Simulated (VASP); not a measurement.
A run of VASP 6.6.1 is set up as follows.

Contents of INCAR:

```
PREC     = Accurate       # precision mode
ENCUT    = 520            # plane-wave cutoff, eV
EDIFF    = 1E-6           # SCF threshold, eV
ISMEAR   = -1             # smearing method
SIGMA    = 0.01           # smearing width, eV
LREAL    = Auto         
LASPH    = T              # aspherical terms in the spheres
NELM     = 100            # most SCF steps
ALGO     = Fast           # electronic algorithm
ISIF     = 2              # what is computed and relaxed
LWAVE    = F              # write WAVECAR
LCHARG   = F              # write CHGCAR
GGA      = PE             # functional
NBANDS   = 114            # bands
NELECT   = 192.0
```

KPOINTS

```
Automatic mesh
0
Gamma
  3 3 3
```

File POSCAR:

```
Ca8SF15
1.0
    0.0000000000      5.5160519364      5.5160519364
    5.5160519364      0.0000000000      5.5160519364
    5.5160519364      5.5160519364      0.0000000000
Ca S F
8 1 15
Direct
   -0.0013792710     -0.0013792710     -0.0013792710
   -0.0013792710     -0.0013792710      0.5041378131
   -0.0013792710      0.5041378131     -0.0013792710
   -0.0164624449      0.5054874816      0.5054874816
    0.5041378131     -0.0013792710     -0.0013792710
    0.5054874816     -0.0164624449      0.5054874816
    0.5054874816      0.5054874816     -0.0164624449
    0.5054874816      0.5054874816      0.5054874816
    0.3750000000      0.3750000000      0.3750000000
    0.3770132769      0.3770132769      0.8729867231
    0.3770132769      0.8729867231      0.3770132769
    0.3770132769      0.8729867231      0.8729867231
    0.8729867231      0.3770132769      0.3770132769
    0.8729867231      0.3770132769      0.8729867231
    0.8729867231      0.8729867231      0.3770132769
    0.8750000000      0.8750000000      0.8750000000
    0.1250000000      0.1250000000      0.1250000000
    0.1089636222      0.1089636222      0.6410363778
    0.1089636222      0.6410363778      0.1089636222
    0.1089636222      0.6410363778      0.6410363778
    0.6410363778      0.1089636222      0.1089636222
    0.6410363778      0.1089636222      0.6410363778
    0.6410363778      0.6410363778      0.1089636222
    0.6250000000      0.6250000000      0.6250000000
```

Potentials or basis: VASP PAW PBE potentials, release 64 (Ca_sv, S, F).

Run with:

```console
$ cat potpaw_PBE.64/Ca_sv/POTCAR potpaw_PBE.64/S/POTCAR potpaw_PBE.64/F/POTCAR > POTCAR
$ mpirun -np 1 vasp_std > vasp.out
```

Question: Estimate the largest force.

Answer: 0.041 eV/Å.

Question: What does it give for the band gap on the k mesh?

Answer: 4.51 eV, direct.

Forces in eV/Å, atoms in the order of the input:
```
Ca   0.023  0.023  0.023
Ca  -0.023 -0.023  0.023
Ca  -0.023  0.023 -0.023
Ca   0.004 -0.004 -0.004
Ca   0.023 -0.023 -0.023
Ca  -0.004  0.004 -0.004
Ca  -0.004 -0.004  0.004
Ca   0.004  0.004  0.004
S    0.000  0.000  0.000
F    0.000  0.000 -0.024
F    0.000 -0.024  0.000
F    0.024  0.000  0.000
F   -0.024  0.000  0.000
F    0.000  0.024  0.000
F    0.000  0.000  0.024
F    0.000  0.000  0.000
F    0.000  0.000  0.000
F    0.000  0.000  0.033
F    0.000  0.033  0.000
F   -0.033  0.000  0.000
F    0.033  0.000  0.000
F    0.000 -0.033  0.000
F    0.000  0.000 -0.033
F    0.000  0.000  0.000
```

Caveat: the cell carries a net charge on a neutralising background, which shifts energy and pressure; the cell is charged against a uniform background, so pressure and absolute levels hang on convention. PBE gaps usually lie below the measured ones, often by a third to a half.

Run time: the PBE single point behind this (24 atoms in its input) needed 16 min of wall time on one MPI rank of Intel Xeon Platinum 8259CL (Skylake/Cascade Lake). The host was shared with other jobs, which can slow a run.
